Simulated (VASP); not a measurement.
# LiBr: what moves the LDA gap besides the functional

How far does the LDA gap of LiBr depend on mesh and cell? The starting structure is a measured crystal structure from the Crystallography Open Database. Cell and atoms stay as given unless a step says otherwise.

Program: VASP 6.6.1. Level of theory: Kohn-Sham DFT with plane waves and PAW; LDA. Results are calculated unless marked as measured.

### 1. The starting structure

Symmetry: Fm-3m, No. 225, cubic system. Conventional cell: a = 5.501 Å, b = 5.501 Å, c = 5.501 Å, α = 90.00°, β = 90.00°, γ = 90.00°. Br has 6 Li at 2.75 Å nearest. Li has 6 Br at 2.75 Å nearest. Farther neighbours and most contacts between anions are not listed.

### 2. Reference bands

The input, INCAR:

```
SYSTEM = LiBr
PREC = Accurate
ENCUT = 580
EDIFF = 1E-06
NELM = 100
ISMEAR = 0
SIGMA = 0.03
LREAL = .FALSE.
ALGO = Normal
GGA = CA
NBANDS = 17
LORBIT = 11
LWAVE = .FALSE.
LCHARG = .FALSE.
KPAR = 4
LASPH = .TRUE.
```

The input, POSCAR:

```
LiBr
1.0
    0.0000000000      2.7506500000      2.7506500000
    2.7506500000      0.0000000000      2.7506500000
    2.7506500000      2.7506500000      0.0000000000
Br Li
1 1
Direct
    0.5000000000      0.5000000000      0.5000000000
    0.0000000000      0.0000000000      0.0000000000
```

The input, KPOINTS:

```
Automatic mesh
0
Gamma
6 6 6
0 0 0
```

The input, KPOINTS_OPT:

```
Line mode
10
Line-mode
Reciprocal
  0.00000000   0.00000000   0.00000000 GAMMA
  0.50000000   0.00000000   0.50000000 X

  0.50000000   0.00000000   0.50000000 X
  0.50000000   0.25000000   0.75000000 W

  0.50000000   0.25000000   0.75000000 W
  0.37500000   0.37500000   0.75000000 K

  0.37500000   0.37500000   0.75000000 K
  0.00000000   0.00000000   0.00000000 GAMMA

  0.00000000   0.00000000   0.00000000 GAMMA
  0.50000000   0.50000000   0.50000000 L

  0.50000000   0.50000000   0.50000000 L
  0.62500000   0.25000000   0.62500000 U

  0.62500000   0.25000000   0.62500000 U
  0.50000000   0.25000000   0.75000000 W

  0.50000000   0.25000000   0.75000000 W
  0.50000000   0.50000000   0.50000000 L

  0.50000000   0.50000000   0.50000000 L
  0.37500000   0.37500000   0.75000000 K

  0.62500000   0.25000000   0.62500000 U
  0.50000000   0.00000000   0.50000000 X
```

The projector-augmented-wave data sets are Br and Li_sv (LDA family, release 64).

Command:

```bash
> mpirun -np 4 vasp_std
```

The log of the run:

```text
[banner, memory and clock lines left out]
running    4 mpi-ranks, on    1 nodes
 distrk:  each k-point on    1 cores,    4 groups
 distr:  one band on    1 cores,    1 groups

 POSCAR found type information on POSCAR BrLi
 POSCAR found :  2 types and       2 ions
 LDA part: xc-table for (Slater(with rela. corr.)+CA(PZ))
 , standard interpolation
 POSCAR, INCAR and KPOINTS ok, starting setup
 FFT: planning ... GRIDC
 FFT: planning ... GRID_SOFT
 FFT: planning ... GRID
 WAVECAR not read
 entering main loop
       N       E                     dE             d eps       ncg     rms          rms(c)
DAV:   1     0.388686190704E+02    0.38869E+02   -0.37268E+03   544   0.559E+02
DAV:   2    -0.495307217773E+01   -0.43822E+02   -0.41859E+02   725   0.115E+02
DAV:   3    -0.733785212785E+01   -0.23848E+01   -0.23758E+01   698   0.254E+01
DAV:   4    -0.737742347252E+01   -0.39571E-01   -0.39555E-01   697   0.342E+00
DAV:   5    -0.737811047636E+01   -0.68700E-03   -0.68695E-03   725   0.359E-01    0.193E+00
DAV:   6    -0.734025137474E+01    0.37859E-01   -0.41667E-02   729   0.687E-01    0.118E+00
DAV:   7    -0.733449779502E+01    0.57536E-02   -0.21606E-02   833   0.542E-01    0.410E-01
DAV:   8    -0.733445984433E+01    0.37951E-04   -0.18547E-03   689   0.203E-01    0.728E-02
DAV:   9    -0.733444143712E+01    0.18407E-04   -0.93977E-05   715   0.442E-02    0.196E-02
DAV:  10    -0.733444678300E+01   -0.53459E-05   -0.58001E-06   713   0.119E-02    0.488E-03
DAV:  11    -0.733444673009E+01    0.52912E-07   -0.62007E-07   480   0.381E-03
   1 F= -.73344467E+01 E0= -.73344467E+01  d E =-.104588E-14
 Start KPOINTS_OPT (optional k-point list driver)
k-point batch [1-16\100]
       N       E                     dE             ncg
DAV:   1    -0.112495305749E+04   -0.52780E+04      544
DAV:   2    -0.183849761475E+04   -0.71354E+03      709
DAV:   3    -0.187664718413E+04   -0.38150E+02      755
DAV:   4    -0.187717157480E+04   -0.52439E+00      755
DAV:   5    -0.187717545626E+04   -0.38815E-02      764
DAV:   6    -0.187717552698E+04   -0.70719E-04      756
DAV:   7    -0.187717552843E+04   -0.14495E-05      706
DAV:   8    -0.187717552847E+04   -0.43872E-07      554
[...]
k-point batch [97-100\100]
       N       E                     dE             ncg
DAV:   1     0.426735272177E+04   -0.20066E+04      136
DAV:   2     0.409948249135E+04   -0.16787E+03      173
DAV:   3     0.409104346649E+04   -0.84390E+01      214
DAV:   4     0.409097978155E+04   -0.63685E-01      152
DAV:   5     0.409097902065E+04   -0.76091E-03      205
DAV:   6     0.409097899897E+04   -0.21673E-04      176
DAV:   7     0.409097899894E+04   -0.32568E-07      208
```

Elapsed: 5.4 s, on 4 MPI ranks of Intel Xeon 6975P-C (Granite Rapids), shared host; peak memory 0.61 GiB.

Lines that name or quote the potential files are left out of all logs, and their timing lines are given in words.

OUTCAR, selected parts (step 2):

```text
ion  position               nearest neighbor table
   1  0.500  0.500  0.500-
   2  0.000  0.000  0.000-

  LATTYP: Found a face centered cubic cell.
 ALAT       =     5.5013000000

 Subroutine GETGRP returns: Found 48 space group operations
 (whereof 48 operations were pure point group operations)

The static configuration has the point symmetry O_h .

 Found     16 irreducible k-points:

   k-points           NKPTS =     16   k-points in BZ     NKDIM =     16   number of bands    NBANDS=     17

   dimension x,y,z NGX =    32 NGY =   32 NGZ =   32
   dimension x,y,z NGXF=    64 NGYF=   64 NGZF=   64

   ENCUT  =  580.0 eV  42.63 Ry    6.53 a.u.   7.64  7.64  7.64*2*pi/ulx,y,z

   NELECT =      10.0000    total number of electrons

 k-points in reciprocal lattice and weights: Automatic mesh
   0.00000000  0.00000000  0.00000000       0.005
   0.16666667  0.00000000  0.00000000       0.037
   0.33333333  0.00000000  0.00000000       0.037
   0.50000000  0.00000000  0.00000000       0.019
   0.16666667  0.16666667  0.00000000       0.028
   0.33333333  0.16666667  0.00000000       0.111
   0.50000000  0.16666667  0.00000000       0.111
  -0.33333333  0.16666667  0.00000000       0.111
  -0.16666667  0.16666667  0.00000000       0.056
[...]
-0.33333333  0.33333333  0.16666667       0.111
  -0.33333333  0.50000000  0.16666667       0.056

 average (electrostatic) potential at core
       1 -69.3904       2 -65.9187

 E-fermi :   0.4366

 k-point     1 :       0.0000    0.0000    0.0000
  band No.  band energies     occupation
      1     -43.0553      2.00000
      2     -13.1763      2.00000
      3       0.2832      2.00000
      4       0.2832      2.00000
      5       0.2832      2.00000
      6       4.9477      0.00000
      7      10.6339      0.00000
      8      10.6339      0.00000
      9      10.6339      0.00000
     10      12.2181      0.00000
    ...

 k-point     2 :       0.1667    0.0000    0.0000
  band No.  band energies     occupation
      1     -43.0548      2.00000
      2     -13.0664      2.00000
      3      -0.6844      2.00000
      4       0.2112      2.00000
      5       0.2112      2.00000
      6       5.7367      0.00000
      7       9.6577      0.00000
      8      10.0397      0.00000
      9      10.0397      0.00000
     10      11.7013      0.00000
    ...

 k-point     3 :       0.3333    0.0000    0.0000
  band No.  band energies     occupation
      1     -43.0542      2.00000
      2     -12.8299      2.00000
      3      -2.0752      2.00000
      4       0.0799      2.00000
      5       0.0799      2.00000
      6       5.8775      0.00000
      7       8.6697      0.00000
      8       8.6697      0.00000
      9      10.5932      0.00000
     10      13.3020      0.00000
    ...

  Total       -0.7309683     -0.7309683     -0.7309683     -0.0000000      0.0000000      0.0000000
  in kB      -28.1366972    -28.1366972    -28.1366972     -0.0000000      0.0000000      0.0000000
  external PRESSURE =     -28.1366972 kB  Pullay stress =       0.0000000 kB

  energy-cutoff  :      580.00
  volume of cell :       41.62
      direct lattice vectors                 reciprocal lattice vectors
     0.000000000  2.750650000  2.750650000    -0.181775217  0.181775217  0.181775217
     2.750650000  0.000000000  2.750650000     0.181775217 -0.181775217  0.181775217
     2.750650000  2.750650000  0.000000000     0.181775217  0.181775217 -0.181775217

 POSITION                                       TOTAL-FORCE (eV/Angst)
 -----------------------------------------------------------------------------------
      2.75065      2.75065      2.75065         0.000000      0.000000      0.000000
      0.00000      0.00000      0.00000        -0.000000     -0.000000     -0.000000
 -----------------------------------------------------------------------------------
    total drift:                                0.000000     -0.000000      0.000000

  FREE ENERGIE OF THE ION-ELECTRON SYSTEM (eV)
  ---------------------------------------------------
  free  energy   TOTEN  =        -7.3344467301 eV

  energy  without entropy=       -7.3344467301  energy(sigma->0) =       -7.33444673

 total charge
# of ion       s       p       d       tot
------------------------------------------
    1        1.602   3.286   0.005   4.894
    2        2.004   0.042   0.000   2.046
--------------------------------------------------
tot          3.606   3.328   0.005   6.939

[... 3 further parts left out ...]
```

Spin-orbit coupling is off here; it would split degenerate levels. At this level the cell is under a tension of 2.8 GPa, so at these settings it is away from equilibrium.

The reference gap is 4.658 eV.

### 3. Bands with cell and atoms relaxed by LDA

Against step 2 the input has another starting structure. The cell comes from a relaxation at this level, not shown (37.37 Å³).

INCAR is that of step 2.

The input, POSCAR:

```
LiBr
1.0
    0.0000000000      2.6536903943      2.6536903943
    2.6536903943      0.0000000000      2.6536903943
    2.6536903943      2.6536903943      0.0000000000
Br Li
1 1
Direct
    0.5000000000      0.5000000000      0.5000000000
    0.0000000000      0.0000000000      0.0000000000
```

KPOINTS is that of step 2.

KPOINTS_OPT is that of step 2.

Command:

```bash
> mpirun -np 4 vasp_std
```

The log of the run:

```text
[... set-up lines as in an earlier step ...]
 entering main loop
       N       E                     dE             d eps       ncg     rms          rms(c)
DAV:   1     0.387436783044E+02    0.38744E+02   -0.40844E+03   544   0.570E+02
DAV:   2    -0.523173984728E+01   -0.43975E+02   -0.41789E+02   730   0.113E+02
DAV:   3    -0.737209173548E+01   -0.21404E+01   -0.21342E+01   674   0.249E+01
DAV:   4    -0.741037416843E+01   -0.38282E-01   -0.38265E-01   741   0.327E+00
[...]
DAV:   9    -0.737341424656E+01    0.80194E-05   -0.59776E-05   704   0.364E-02    0.181E-02
DAV:  10    -0.737341783434E+01   -0.35878E-05   -0.49445E-06   695   0.109E-02    0.297E-03
DAV:  11    -0.737341784631E+01   -0.11969E-07   -0.42534E-07   436   0.331E-03
   1 F= -.73734178E+01 E0= -.73734178E+01  d E =-.797857E-49
 Start KPOINTS_OPT (optional k-point list driver)
k-point batch [1-16\100]
       N       E                     dE             ncg
DAV:   1    -0.103225076730E+04   -0.58841E+04      544
DAV:   2    -0.173517354006E+04   -0.70292E+03      717
DAV:   3    -0.177084149986E+04   -0.35668E+02      715
DAV:   4    -0.177131784703E+04   -0.47635E+00      717
DAV:   5    -0.177132482222E+04   -0.69752E-02      761
DAV:   6    -0.177132492338E+04   -0.10116E-03      750
DAV:   7    -0.177132492526E+04   -0.18879E-05      696
DAV:   8    -0.177132492531E+04   -0.48696E-07      615
[...]
k-point batch [97-100\100]
       N       E                     dE             ncg
DAV:   1     0.430704286377E+04   -0.21433E+04      136
DAV:   2     0.414221684781E+04   -0.16483E+03      172
DAV:   3     0.413356409918E+04   -0.86527E+01      198
DAV:   4     0.413343589770E+04   -0.12820E+00      160
DAV:   5     0.413343497199E+04   -0.92570E-03      214
DAV:   6     0.413343496513E+04   -0.68670E-05      160
DAV:   7     0.413343496511E+04   -0.18707E-07      200
```

Elapsed: 6.4 s, on 4 MPI ranks; peak memory 0.6 GiB.

From OUTCAR (step 3):

```text
  Total        0.0127526      0.0127526      0.0127526     -0.0000000     -0.0000000      0.0000000
  in kB        0.5466737      0.5466737      0.5466737     -0.0000000     -0.0000000      0.0000000
  external PRESSURE =       0.5466737 kB  Pullay stress =       0.0000000 kB

 POSITION                                       TOTAL-FORCE (eV/Angst)
 -----------------------------------------------------------------------------------
      2.65369      2.65369      2.65369         0.000000     -0.000000      0.000000
      0.00000      0.00000      0.00000        -0.000000      0.000000      0.000000
 -----------------------------------------------------------------------------------
    total drift:                               -0.000000     -0.000000      0.000000

  FREE ENERGIE OF THE ION-ELECTRON SYSTEM (eV)
  ---------------------------------------------------
  free  energy   TOTEN  =        -7.3734178463 eV

  energy  without entropy=       -7.3734178463  energy(sigma->0) =       -7.37341785

[... 1 part as in an earlier step ...]

[... 2 further parts left out ...]
[key lines of the parts left out:]
E-fermi :   1.4182
```

With cell and atoms relaxed by LDA the gap is 5.171 eV, +0.514 eV from the reference.

### 4. Bands with a 10×10×10 mesh

Against step 2 the input has a 10×10×10 mesh.

INCAR is that of step 3.

The input, POSCAR:

```
LiBr
1.0
    0.0000000000      2.7506500000      2.7506500000
    2.7506500000      0.0000000000      2.7506500000
    2.7506500000      2.7506500000      0.0000000000
Br Li
1 1
Direct
    0.5000000000      0.5000000000      0.5000000000
    0.0000000000      0.0000000000      0.0000000000
```

The input, KPOINTS:

```
Automatic mesh
0
Gamma
10 10 10
0 0 0
```

KPOINTS_OPT is that of step 3.

Command:

```bash
> mpirun -np 4 vasp_std
```

The log of the run:

```text
[... set-up lines as in an earlier step ...]
 entering main loop
       N       E                     dE             d eps       ncg     rms          rms(c)
DAV:   1     0.398163128663E+02    0.39816E+02   -0.38229E+03  1598   0.565E+02
DAV:   2    -0.467668548790E+01   -0.44493E+02   -0.42193E+02  2175   0.113E+02
DAV:   3    -0.732836160201E+01   -0.26517E+01   -0.26427E+01  2102   0.260E+01
DAV:   4    -0.737758982285E+01   -0.49228E-01   -0.49211E-01  2182   0.367E+00
[...]
DAV:   9    -0.733483174444E+01    0.17134E-04   -0.89162E-05  2024   0.433E-02    0.193E-02
DAV:  10    -0.733483700340E+01   -0.52590E-05   -0.57273E-06  2077   0.117E-02    0.398E-03
DAV:  11    -0.733483696825E+01    0.35147E-07   -0.51181E-07  1323   0.354E-03
   1 F= -.73348370E+01 E0= -.73348370E+01  d E =-.519727E-14
 Start KPOINTS_OPT (optional k-point list driver)
k-point batch [1-47\100]
       N       E                     dE             ncg
DAV:   1    -0.327119211595E+04   -0.16551E+05     1598
DAV:   2    -0.539074393632E+04   -0.21196E+04     2164
DAV:   3    -0.550777841385E+04   -0.11703E+03     2156
DAV:   4    -0.550921862444E+04   -0.14402E+01     2136
DAV:   5    -0.550923878654E+04   -0.20162E-01     2231
DAV:   6    -0.550923922751E+04   -0.44097E-03     2160
DAV:   7    -0.550923923949E+04   -0.11981E-04     2068
DAV:   8    -0.550923923987E+04   -0.37193E-06     1635
[...]
k-point batch [95-100\100]
       N       E                     dE             ncg
DAV:   1     0.148579252914E+05   -0.29538E+04      204
DAV:   2     0.146117475842E+05   -0.24618E+03      259
DAV:   3     0.145988727052E+05   -0.12875E+02      317
DAV:   4     0.145987870295E+05   -0.85676E-01      240
DAV:   5     0.145987860037E+05   -0.10258E-02      318
DAV:   6     0.145987859986E+05   -0.51027E-05      248
DAV:   7     0.145987859985E+05   -0.12288E-06      312
```

The job ended after 6.8 s (4 MPI ranks; peak memory 0.73 GiB; 25 s of CPU time).

From OUTCAR (step 4):

```text
  Total       -0.7331747     -0.7331747     -0.7331747      0.0000000      0.0000000      0.0000000
  in kB      -28.2216290    -28.2216290    -28.2216290      0.0000000      0.0000000      0.0000000
  external PRESSURE =     -28.2216290 kB  Pullay stress =       0.0000000 kB

 POSITION                                       TOTAL-FORCE (eV/Angst)
 -----------------------------------------------------------------------------------
      2.75065      2.75065      2.75065        -0.000000      0.000000      0.000000
      0.00000      0.00000      0.00000         0.000000      0.000000     -0.000000
 -----------------------------------------------------------------------------------
    total drift:                                0.000000     -0.000000      0.000000

  FREE ENERGIE OF THE ION-ELECTRON SYSTEM (eV)
  ---------------------------------------------------
  free  energy   TOTEN  =        -7.3348369683 eV

  energy  without entropy=       -7.3348369683  energy(sigma->0) =       -7.33483697

[... 1 part as in an earlier step ...]

[... 2 further parts left out ...]
[key lines of the parts left out:]
E-fermi :   0.4366
```

With a 10×10×10 mesh the gap is 4.658 eV, +0.000 eV from the reference.

### 5. The runs compared

```csv
run,gap (eV),change (eV),core minutes
reference,4.658,-,0.36
cell and atoms relaxed by LDA,5.171,0.514,0.427
a 10×10×10 mesh,4.658,0.0,0.453
```

Core minutes are wall time times ranks of the run shown, on a shared host.

### 6. Results

| Property | Result |
| --- | --- |
| reference gap | 4.658 eV |
| gap with cell and atoms relaxed by LDA | 5.171 eV |
| gap with a 10×10×10 mesh | 4.658 eV |

What this shows: Among the runs that read a gap along the path, the one with cell and atoms relaxed by LDA moves it most, by +0.514 eV. On finer settings it changes by +0.000 eV with a 10×10×10 mesh. The functional's own error isn't tested here. Further runs on this material are not shown.

[Lines on the potential files, build, host, timing and source positions are cut from VASP's logs without a mark.]

[Logs are printed without paths, hosts, clocks, repeated set-up lines and the standing remarks that a program may print on its own settings, such as how far it seeks lower states.]

[Hosts, paths, dates, database ids (printed as entryN), source tags and the programs' standing remarks are cut or masked in the printed files.]
